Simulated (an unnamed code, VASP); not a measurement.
# Te2Pt (Moncheite): VASP beside the unnamed code, part 2 of 2

One calculation is typed for both programs; each brings its own data sets and cutoff. How far apart do they land?  The cell comes out of the VASP series on this material, whose earlier steps may have relaxed, scaled or displaced it; both programs get it as it stands.

VASP 6.6.1 and the unnamed code.

So far: Set-up; VASP: band structure, PBE with D3(BJ); the unnamed code: band structure, PBE with D3(BJ); Side by side.

### Step 5. VASP: band structure, PBE with D3(BJ), spin-orbit coupling

Level of this step: PBE with D3(BJ), spin-orbit coupling; plane waves and PAW (Te, Pt) (VASP).

Levels along a path test the potential and the projectors away from the mesh points.

Contents of INCAR:

```
SYSTEM = Te2Pt
PREC = Accurate
ENCUT = 400
EDIFF = 1E-06
NELM = 100
ISMEAR = 0
SIGMA = 0.05
LREAL = .FALSE.
ALGO = Normal
GGA = PE
IVDW = 12
LNONCOLLINEAR = .TRUE.
MAGMOM = 0 0 0 0 0 0 0 0 0
NBANDS = 34
GGA_COMPAT = .FALSE.
LASPH = .TRUE.
LSORBIT = .TRUE.
LMAXMIX = 4
LORBIT = 11
LWAVE = .FALSE.
LCHARG = .FALSE.
KPAR = 2
```

Contents of POSCAR:

```
Te2Pt
1.0
    4.0457316313      0.0000000000      0.0000000000
   -2.0228658157      3.5037063697      0.0000000000
    0.0000000000      0.0000000000      5.1244101219
Te Pt
2 1
Direct
    0.3333333333      0.6666666667      0.2653140221
    0.6666666667      0.3333333333      0.7346859779
    0.0000000000      0.0000000000      0.0000000000
```

Contents of KPOINTS:

```
Automatic mesh
0
Gamma
5 5 3
0 0 0
```

Contents of KPOINTS_OPT:

```
Line mode
16
Line-mode
Reciprocal
  0.00000000   0.00000000   0.00000000 GAMMA
  0.50000000   0.00000000   0.00000000 M

  0.50000000   0.00000000   0.00000000 M
  0.33333333   0.33333333   0.00000000 K

  0.33333333   0.33333333   0.00000000 K
  0.00000000   0.00000000   0.00000000 GAMMA

  0.00000000   0.00000000   0.00000000 GAMMA
  0.00000000   0.00000000   0.50000000 A

  0.00000000   0.00000000   0.50000000 A
  0.50000000   0.00000000   0.50000000 L

  0.50000000   0.00000000   0.50000000 L
  0.33333333   0.33333333   0.50000000 H

  0.33333333   0.33333333   0.50000000 H
  0.00000000   0.00000000   0.50000000 A

  0.50000000   0.00000000   0.50000000 L
  0.50000000   0.00000000   0.00000000 M

  0.33333333   0.33333333   0.00000000 K
  0.33333333   0.33333333   0.50000000 H
```

The projector-augmented-wave data sets are Te and Pt (PBE family, release 64).

Run with:

```sh
$ mpirun -np 2 vasp_ncl
```

Numbers of over 12 decimals in the logs are rounded to 6 here.

Output:

```text
[... set-up lines as in an earlier step ...]
 entering main loop
       N       E                     dE             d eps       ncg     rms          rms(c)
DAV:   1     0.907025949122E+02    0.90703E+02   -0.77262E+03   840   0.892E+02
DAV:   2    -0.931613126639E+01   -0.10002E+03   -0.94651E+02   984   0.185E+02
DAV:   3    -0.143540516979E+02   -0.50379E+01   -0.49368E+01   958   0.402E+01
DAV:   4    -0.144341938075E+02   -0.80142E-01   -0.80075E-01   960   0.572E+00
[...]
DAV:  13    -0.140508770885E+02    0.21009E-05   -0.23407E-06   888   0.115E-02    0.213E-02
DAV:  14    -0.140508783592E+02   -0.12707E-05   -0.93688E-07   684   0.668E-03    0.115E-02
DAV:  15    -0.140508787179E+02   -0.35871E-06   -0.28623E-07   562   0.364E-03
   1 F= -.15743584E+02 E0= -.15742658E+02  d E =-.185283E-02  mag=     0.0000    -0.0000    -0.0000
 Start KPOINTS_OPT (optional k-point list driver)
k-point batch [1-12\144]
       N       E                     dE             ncg
DAV:   1     0.228558040738E+04    0.66951E+03      816
DAV:   2     0.103165043052E+04   -0.12539E+04      996
DAV:   3     0.966562823627E+03   -0.65088E+02     1002
DAV:   4     0.965455543627E+03   -0.11073E+01      948
DAV:   5     0.965429059713E+03   -0.26484E-01      968
DAV:   6     0.965428039179E+03   -0.10205E-02      992
DAV:   7     0.965428020973E+03   -0.18206E-04      974
DAV:   8     0.965428020159E+03   -0.81389E-06      672
[...]
k-point batch [133-144\144]
       N       E                     dE             ncg
DAV:   1     0.211802946250E+04   -0.56867E+04      832
DAV:   2     0.896689433529E+03   -0.12213E+04     1008
DAV:   3     0.846259227896E+03   -0.50430E+02      986
DAV:   4     0.845488640992E+03   -0.77059E+00     1030
DAV:   5     0.845471404655E+03   -0.17236E-01     1000
DAV:   6     0.845470727704E+03   -0.67695E-03     1040
DAV:   7     0.845470700782E+03   -0.26923E-04      976
DAV:   8     0.845470699512E+03   -0.12693E-05      772
DAV:   9     0.845470699446E+03   -0.66225E-07      712
```

OUTCAR, selected parts (step 5):

```text
 Edisp (eV)   -1.69271

  Total       0.17760     0.17760     0.20806    -0.00000     0.00000     0.00000
  in kB       3.91732     3.91732     4.58913    -0.00000     0.00000     0.00000
  external pressure =        4.14 kB  Pullay stress =        0.00 kB

 POSITION                                       TOTAL-FORCE (eV/Angst)
 -----------------------------------------------------------------------------------
     -0.00000      2.33580      1.35958         0.000000     -0.000000      0.025986
      2.02287      1.16790      3.76483        -0.000000      0.000000     -0.025986
      0.00000      0.00000      0.00000        -0.000000      0.000000      0.000000
 -----------------------------------------------------------------------------------
    total drift:                                0.000000     -0.000000     -0.000000

  FREE ENERGIE OF THE ION-ELECTRON SYSTEM (eV)
  ---------------------------------------------------
  free  energy   TOTEN  =       -15.7435843914 eV

  energy  without entropy=      -15.7417315609  energy(sigma->0) =      -15.74265798

 magnetization (x)
# of ion       s       p       d       tot
------------------------------------------
    1        0.000   0.000   0.000   0.000
    2        0.000   0.000  -0.000  -0.000
    3       -0.000   0.000   0.000   0.000
--------------------------------------------------
tot         -0.000   0.000  -0.000  -0.000

 magnetization (y)
# of ion       s       p       d       tot
------------------------------------------
    1       -0.000   0.000   0.000   0.000
    2       -0.000   0.000   0.000   0.000
    3        0.000   0.000   0.000   0.000
--------------------------------------------------
tot         -0.000   0.000   0.000   0.000

 magnetization (z)
# of ion       s       p       d       tot
------------------------------------------
    1        0.000   0.000   0.000   0.000
    2        0.000   0.000   0.000   0.000
    3        0.000   0.000   0.000   0.000
--------------------------------------------------
tot          0.000   0.000   0.000   0.000

[... 1 part as in an earlier step ...]

[... 2 further parts left out ...]
[key lines of the parts left out:]
E-fermi :   8.7827
```

The run ends at a pressure of 0.41 GPa, with forces up to 0.026 eV/Å.

### Step 6. The unnamed code: band structure, PBE with D3(BJ), spin-orbit coupling

The same cell, functional, mesh and smearing now go to the unnamed code, which takes its cutoff from its data sets.

The cell comes out of the VASP series on this material, whose earlier steps may have relaxed, scaled or displaced it; both programs get it as it stands.

Contents of input.yaml:

```yaml
crystal:
  lattice:
    - [4.0457316313, 0.0, 0.0]
    - [-2.0228658157, 3.5037063697, 0.0]
    - [0.0, 0.0, 5.1244101219]
  atoms:
    - { symbol: Te, position: [0.3333333333, 0.6666666667, 0.2653140221] }
    - { symbol: Te, position: [0.6666666667, 0.3333333333, 0.7346859779] }
    - { symbol: Pt, position: [0.0, 0.0, 0.0] }
hamiltonian:
  xc: pbe
  pseudopotentials: { kind: paw_fr }
  dispersion: d3bj
magnetization:
  noncollinear: true
  spin_orbit: true
kpoints:
  mp_grid: { grid: [5, 5, 3] }
  band_path:
    path:
      - [0.0, 0.0, 0.0]
      - [0.13333, 0.0, 0.0]
      - [0.3, 0.0, 0.0]
      - [0.46667, 0.0, 0.0]
      - [0.46667, 0.06667, 0.0]
      - [0.41111, 0.17778, 0.0]
      - [0.35556, 0.28889, 0.0]
      - [0.28889, 0.28889, 0.0]
      - [0.17778, 0.17778, 0.0]
      - [0.06667, 0.06667, 0.0]
      - [0.0, 0.0, 0.03333]
      - [0.0, 0.0, 0.2]
      - [0.0, 0.0, 0.36667]
      - [0.0, 0.0, 0.5]
      - [0.16667, 0.0, 0.5]
      - [0.3, 0.0, 0.5]
      - [0.46667, 0.0, 0.5]
      - [0.46667, 0.06667, 0.5]
      - [0.41111, 0.17778, 0.5]
      - [0.35556, 0.28889, 0.5]
      - [0.28889, 0.28889, 0.5]
      - [0.17778, 0.17778, 0.5]
      - [0.06667, 0.06667, 0.5]
      - [0.5, 0.0, 0.46667]
      - [0.5, 0.0, 0.3]
      - [0.5, 0.0, 0.13333]
      - [0.33333, 0.33333, 0.0]
      - [0.33333, 0.33333, 0.16667]
      - [0.33333, 0.33333, 0.33333]
      - [0.33333, 0.33333, 0.5]
    npoints: 1
scf:
  occupations: { method: gaussian, width: 0.05 }
  n_extra_bands: 14
output:
  forces: true
  stress: true
  eigenvalues: true
```

Run with:

```sh
$ dft run input.yaml --threads 2 --pin off --max-ram 4608MiB --backend cpu --events-out ev --progress --plain --runs-dir out
```

Output:

```text
[...]
non-collinear run that drives no moment, with spin-orbit: no starting moment large enough to seed its density (crystal.atoms[].spin), no starting occupations that ask for one, no magnetisation constraint and no magnetic field, so the semilocal B_xc is pinned to zero
Crystal: 3 atoms, lattice volume = 72.639 Å³
[...]
k-point 1: bands = [... 46 lower, 13.1922, 13.1922, 13.5769, 13.5769, 15.7180, 15.7180, 15.9923, 15.9923, ... 10 higher]
  k-point 2: bands = [... 46 lower, 12.4427, 12.4427, 13.3959, 13.3959, 15.5676, 15.5676, 15.9430, 15.9430, ... 10 higher]
  k-point 11: bands = [... 46 lower, 11.3968, 11.3968, 12.1656, 12.1656, 15.0411, 15.0411, 16.2047, 16.2047, ... 10 higher]
[key lines of the parts left out:]
SCF converged after 8 iterations
Magnetization: |M| = 0.0000 μB,  M = (+0.0000, +0.0000, +0.0000) μB
Free energy (F): -26525.730690 eV
Fermi energy:    13.937337 eV
P = ⅓ Tr σ = 0.5293 GPa (5.293 kbar)
```

The job ended after 16 s (2 threads of Arm Neoverse V2, shared host; peak memory 0.56 GiB; 32 s of CPU time).

### Step 7. Comparison

What differs besides the data sets and the points named for the pairs above, as far as they apply: spin-orbit coupling enters by fully relativistic files in the unnamed code and inside the spheres in VASP; the data sets hold 50 valence electrons in the unnamed code (fully relativistic PAW (standard-fr) files) and 22 in VASP. Total energies have different zeros and are not compared.

Both answers:

```
      quantity  unnamed  VASP  difference
pressure (GPa)    0.53  0.41       +0.12
```

At this near-relaxed geometry the largest component of a force difference is 11 meV/Å. Levels from 3 eV below to 2 eV above the Fermi level differ by 12 meV r.m.s. and 45 meV at most; each VASP level is matched to the nearest of the unnamed code, which flatters the figure a little. The unnamed code's pressure holds a Pulay correction of 0.04 GPa; VASP's holds none.

### Step 8. Summary of results

- r.m.s. difference of levels near the Fermi level (band structure, PBE with D3(BJ)): 8.9 meV
- r.m.s. difference of levels near the Fermi level (band structure, PBE with D3(BJ), spin-orbit coupling): 12 meV

In words: The r.m.s. difference of levels near the Fermi level is 12 meV (band structure, PBE with D3(BJ), spin-orbit coupling), within the 80 meV picked in this series as the mark of a large difference. Differences of this kind measure data sets and numerical settings, not the functional's error against experiment.

[Lines on the potential files, build, host, timing and source positions are cut from VASP's logs without a mark.]

[Logs are printed without paths, hosts, clocks, repeated set-up lines and the standing remarks that a program may print on its own settings, such as how far it seeks lower states.]

[Hosts, paths, dates, database ids (printed as entryN), source tags and the programs' standing remarks are cut or masked in the printed files.]
